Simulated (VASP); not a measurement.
# CuB16N16 (a cell with a defect) in VASP: further runs, part 2 of 3

VASP 6.6.1. Earlier steps stand in the parts before.

## Step 3: Single point, PBE+D3(BJ), collinear spin, typed start

The input, INCAR:

```
PREC = Accurate
ENCUT = 520
EDIFF = 1E-6
ISMEAR = 0
SIGMA = 0.02
LREAL = Auto
LASPH = T
NELM = 150
ALGO = Normal
ISIF = 2
LWAVE = F
LCHARG = F
ISPIN = 2
MAGMOM = 0 0 0 0 0 0 0 0.08 0 0.01 0.01 0 0.01 0 0 0 0.01 0.03 0.01 0 0.08 0.09 0.09 0 0 0 0 0.01 0 0 0.02 0.02 0.14
LORBIT = 11
LMAXMIX = 4
GGA = PE
IVDW = 12
NBANDS = 96
```

The input, KPOINTS:

```
Automatic mesh
0
Gamma
  2 2 2
  0.5 0.5 0.5
```

The input, POSCAR:

```
CuB16N16
1.0
   -5.0122276274      2.8938109699      3.2948837584
    0.0000000000     -5.7876219398      3.2948837584
    5.0122276274      2.8938109699      3.2948837584
B N Cu
16 16 1
Direct
    0.2459363141      0.7465959223      0.9957342641
    0.4903926760      0.4898564582      0.9874560947
    0.7448838190      0.2440735244      0.9935981817
    1.0008660221      0.7518763562      0.2507713976
    0.9994565827      0.9993672444      0.9993584228
    0.2278399852      0.4815154691      0.2283914366
    0.4836958473      0.2311305355      0.2306722230
    0.7597194151      0.7571485983      0.5082088904
    0.7496765086      0.9982023805      0.2486689354
    1.0099120731      0.5072963217      0.5087929726
    0.2265939487      0.2268192975      0.4814506900
    0.5166029578      0.7703234492      0.7693628271
    0.5012647620      1.0026236852      0.5020460514
    0.7736480196      0.5189741760      0.7714557807
    1.0021739749      0.2510406506      0.7522154548
    0.2500496084      1.0005675372      0.7509548319
    0.5740720195      0.0725140405      0.3237246503
    0.8427704133      0.8424089941      0.3398191933
    0.0761316080      0.5769691291      0.3269787549
    0.3244517079      0.0742763754      0.5754033991
    0.2928063747      0.2938266313      0.2971238163
    0.6041129559      0.8595746651      0.6073933337
    0.8710483458      0.6128225883      0.6169916479
    0.0821276453      0.0819252478      0.8322262600
    0.0782371242      0.3276579029      0.5788486659
    0.3400314046      0.8409792991      0.8411674636
    0.5961325915      0.5955800454      0.8448423654
    0.8294356683      0.0793229050      0.0790559411
    0.8416121505      0.3401369385      0.8413350283
    0.0815084368      0.8312342231      0.0810890623
    0.3157354127      0.5659606413      0.0628847654
    0.5649108456      0.3142127702      0.0606482326
    0.5215670845      0.5163471371      0.4485640154
```

Potentials or basis: VASP PAW PBE potentials, release 64 (B, N, Cu).

Run with:

```
$ cat potpaw_PBE.64/B/POTCAR potpaw_PBE.64/N/POTCAR potpaw_PBE.64/Cu/POTCAR > POTCAR
$ mpirun -np 1 vasp_std > vasp.out
```

OUTCAR:

```text
PREC = Accurate
   ENCUT = 520
   EDIFF = 1E-6
   ISMEAR = 0
   LREAL = Auto
   LASPH = T
   NELM = 150
   ISIF = 2
   ISPIN = 2
   LORBIT = 11
   GGA = PE
   IVDW = 12
 IVDW          = 12

 ion  position               nearest neighbor table
   1  0.246  0.747  0.996-  30 1.44  26 1.44  31 1.45
   2  0.490  0.490  0.987-  32 1.45  31 1.45  27 1.46
   3  0.745  0.244  0.994-  29 1.45  32 1.45  28 1.45
   4  0.001  0.752  0.251-  18 1.44  30 1.45  19 1.45
   5  0.999  0.999  0.999-  24 1.45  28 1.45  30 1.45
   6  0.228  0.482  0.228-  19 1.45  31 1.46  21 1.48  33 2.25
   7  0.484  0.231  0.231-  17 1.45  32 1.46  21 1.49  33 2.20
   8  0.760  0.757  0.508-  18 1.46  22 1.49  23 1.49  33 2.06
   9  0.750  0.998  0.249-  18 1.44  28 1.45  17 1.45
  10  0.010  0.507  0.509-  23 1.44  25 1.45  19 1.45
  11  0.227  0.227  0.481-  25 1.44  20 1.44  21 1.46
  12  0.517  0.770  0.769-  26 1.44  22 1.45  27 1.46
  13  0.501  0.003  0.502-  22 1.45  20 1.45  17 1.45
  14  0.774  0.519  0.771-  29 1.44  23 1.45  27 1.46
  15  0.002  0.251  0.752-  24 1.44  29 1.45  25 1.45
  16  0.250  0.001  0.751-  24 1.44  26 1.45  20 1.45
  17  0.574  0.073  0.324-  13 1.45   9 1.45   7 1.45
  18  0.843  0.842  0.340-   4 1.44   9 1.44   8 1.46
  19  0.076  0.577  0.327-   6 1.45   4 1.45  10 1.45
  20  0.324  0.074  0.575-  11 1.44  13 1.45  16 1.45
  21  0.293  0.294  0.297-  11 1.46   6 1.48   7 1.49  33 2.03
  22  0.604  0.860  0.607-  13 1.45  12 1.45   8 1.49
  23  0.871  0.613  0.617-  10 1.44  14 1.45   8 1.49
  24  0.082  0.082  0.832-  15 1.44  16 1.44   5 1.45
  25  0.078  0.328  0.579-  11 1.44  10 1.45  15 1.45
  26  0.340  0.841  0.841-  12 1.44   1 1.44  16 1.45
  27  0.596  0.596  0.845-   2 1.46  12 1.46  14 1.46
  28  0.829  0.079  0.079-   3 1.45   5 1.45   9 1.45
  29  0.842  0.340  0.841-  14 1.44   3 1.45  15 1.45
  30  0.082  0.831  0.081-   1 1.44   4 1.45   5 1.45
  31  0.316  0.566  0.063-   1 1.45   2 1.45   6 1.46
  32  0.565  0.314  0.061-   3 1.45   2 1.45   7 1.46
  33  0.522  0.516  0.449-  21 2.03   8 2.06   7 2.20   6 2.25

  LATTYP: Found a trigonal (rhomboedric) cell.
 ALAT       =     6.6597917910
 COS(alpha) =    -0.1328444051

  Lattice vectors:

[... 580 lines left out ...]

 spin component 2

 k-point     1 :       0.2500    0.2500    0.2500
  band No.  band energies     occupation
      1     -14.8961      1.00000
      2     -14.0122      1.00000
      3     -13.8171      1.00000
      4     -13.8004      1.00000
      5     -13.6277      1.00000
      6     -13.5595      1.00000
[... 325 lines left out ...]
     80       9.8185      0.00000
     81      10.1710      0.00000
 [bands above 81 left out]

------------------------ aborting loop because EDIFF is reached ----------------------------------------

 Edisp (eV)   -5.18184

 E8    (eV) :    -1.5683

  FORCE on cell =-STRESS in cart. coord.  units (eV):
  Direction    XX          YY          ZZ          XY          YZ          ZX
  --------------------------------------------------------------------------------------
  -------------------------------------------------------------------------------------
  Total       2.26495     2.32197     6.28069    -0.50636     0.38352     0.10381
  in kB      12.65544    12.97401    35.09340    -2.82927     2.14295     0.58002
  external pressure =       20.24 kB  Pullay stress =        0.00 kB

 VOLUME and BASIS-vectors are now :
 -----------------------------------------------------------------------------
  energy-cutoff  :      520.00
  volume of cell :      286.74
      direct lattice vectors                 reciprocal lattice vectors
    -5.012227627  2.893810970  3.294883758    -0.099756044  0.057594179  0.101166948
     0.000000000 -5.787621940  3.294883758     0.000000000 -0.115188358  0.101166948
     5.012227627  2.893810970  3.294883758     0.099756044  0.057594179  0.101166948

 POSITION                                       TOTAL-FORCE (eV/Angst)
 -----------------------------------------------------------------------------------
      3.75816     -0.72785      6.55111        -0.007401      0.000060     -0.016769
      2.49139      1.44151      6.48336         0.003235      0.005893     -0.016690
      1.24661      3.61823      6.53229         0.001136      0.002778     -0.008829
      1.25258     -3.62338      3.30646         0.002524      0.004276      0.002453
     -0.00049      0.00023      9.87866         0.004936      0.004197      0.012214
      0.00276     -1.46658      3.08977         0.000215      0.005924     -0.004714
[... 25 lines left out ...]
     -2.52748     -0.00829      3.09644        -0.006036     -0.000492     -0.024700
     -0.36591     -0.18105      4.89777        -0.074740     -0.101741     -0.010873
 -----------------------------------------------------------------------------------
    total drift:                               -0.008588     -0.001994      0.001740

  FREE ENERGIE OF THE ION-ELECTRON SYSTEM (eV)
  ---------------------------------------------------
  free  energy   TOTEN  =      -285.4350879635 eV

  energy  without entropy=     -285.4350879635  energy(sigma->0) =     -285.43508796

 total charge

# of ion       s       p       d       tot
------------------------------------------
    1        0.744   1.427   0.000   2.171
    2        0.738   1.412   0.000   2.150
    3        0.744   1.428   0.000   2.172
    4        0.744   1.431   0.000   2.175
    5        0.744   1.425   0.000   2.169
    6        0.731   1.408   0.000   2.139
[... 25 lines left out ...]
   32        1.227   2.781   0.000   4.009
   33        0.486   0.295   9.286  10.067
--------------------------------------------------
tot         31.931  67.569   9.286 108.786

 magnetization (x)

# of ion       s       p       d       tot
------------------------------------------
    1        0.000   0.003   0.000   0.003
    2        0.000   0.004   0.000   0.004
    3        0.000   0.005   0.000   0.005
    4        0.000   0.004   0.000   0.004
    5        0.000   0.002   0.000   0.002
    6       -0.000   0.002   0.000   0.002
[... 25 lines left out ...]
   32        0.002   0.010   0.000   0.012
   33        0.174   0.033  -0.006   0.200
--------------------------------------------------
tot          0.210   0.391  -0.006   0.595
```

OSZICAR:

```text
N       E                     dE             d eps       ncg     rms          rms(c)
DAV:   1     0.119071847245E+04    0.11907E+04   -0.64796E+04  1536   0.145E+03
DAV:   2    -0.154092808355E+03   -0.13448E+04   -0.12384E+04  1808   0.384E+02
DAV:   3    -0.302535729792E+03   -0.14844E+03   -0.14378E+03  1888   0.141E+02
DAV:   4    -0.310507049977E+03   -0.79713E+01   -0.78948E+01  2272   0.349E+01
[... 10 lines left out ...]
DAV:  15    -0.280253217953E+03    0.68614E-04   -0.65239E-04  2320   0.373E-01    0.236E-02
DAV:  16    -0.280253251018E+03   -0.33064E-04   -0.18312E-04  1776   0.369E-02    0.152E-02
DAV:  17    -0.280253249849E+03    0.11684E-05   -0.18829E-05  2312   0.503E-02    0.470E-03
DAV:  18    -0.280253251278E+03   -0.14283E-05   -0.47605E-06  1656   0.141E-02    0.263E-03
DAV:  19    -0.280253251610E+03   -0.33261E-06   -0.95259E-07  1096   0.958E-03
   1 F= -.28543509E+03 E0= -.28543509E+03  d E =-.104522E-28  mag=     1.0000
```

Run time: 3.5 min. Hardware: 1 thread of Intel Xeon 6975P-C (Granite Rapids), shared host; peak memory 0.56 GiB.

What came out:

```yaml
Free_energy: -285.4351 eV
Pressure: 2.0 GPa
Largest_force: 0.127 eV/Å
Band_gap_on_the_k_mesh: 0.34 eV, indirect (least direct gap 0.46 eV)
Net_moment: 1.00 μB per cell
Site_moments: B +0.00, +0.01, +0.08; N +0.01, +0.00, +0.06, +0.04, -0.00; Cu +0.20 μB
Valence_electrons_inside_the_program's_atomic_spheres: B 2.17, 2.15, 2.14, 2.13, 2.16; N 4.01, 4.02, 3.97, 3.99, 3.98, 4.03; Cu 10.07
Dispersion_energy_per_atom: -0.157 eV
```

Forces on the atoms (eV/Å):
```
B   -0.007  0.000 -0.017
B    0.003  0.006 -0.017
B    0.001  0.003 -0.009
B    0.003  0.004  0.002
B    0.005  0.004  0.012
B    0.000  0.006 -0.005
B    0.001  0.003 -0.054
B   -0.008 -0.015  0.003
B    0.003 -0.003  0.014
B    0.001  0.015 -0.007
B   -0.007  0.005 -0.001
B    0.003  0.004  0.017
B    0.004 -0.009  0.046
B    0.014  0.008  0.015
B    0.003  0.001  0.001
B    0.000  0.002  0.004
N    0.009  0.006  0.019
N    0.007  0.007  0.019
N    0.007  0.004  0.006
N   -0.001  0.005  0.027
N    0.017  0.014 -0.013
N    0.007  0.005  0.040
N    0.018  0.004 -0.047
N    0.004  0.005  0.001
N    0.003 -0.003  0.013
N    0.000  0.006 -0.006
N   -0.002  0.005 -0.012
N   -0.003  0.005  0.009
N   -0.002 -0.009  0.002
N    0.001  0.006 -0.006
N   -0.003  0.008 -0.022
N   -0.006  0.000 -0.025
Cu  -0.075 -0.102 -0.011
```

[end of part 2 of 3]
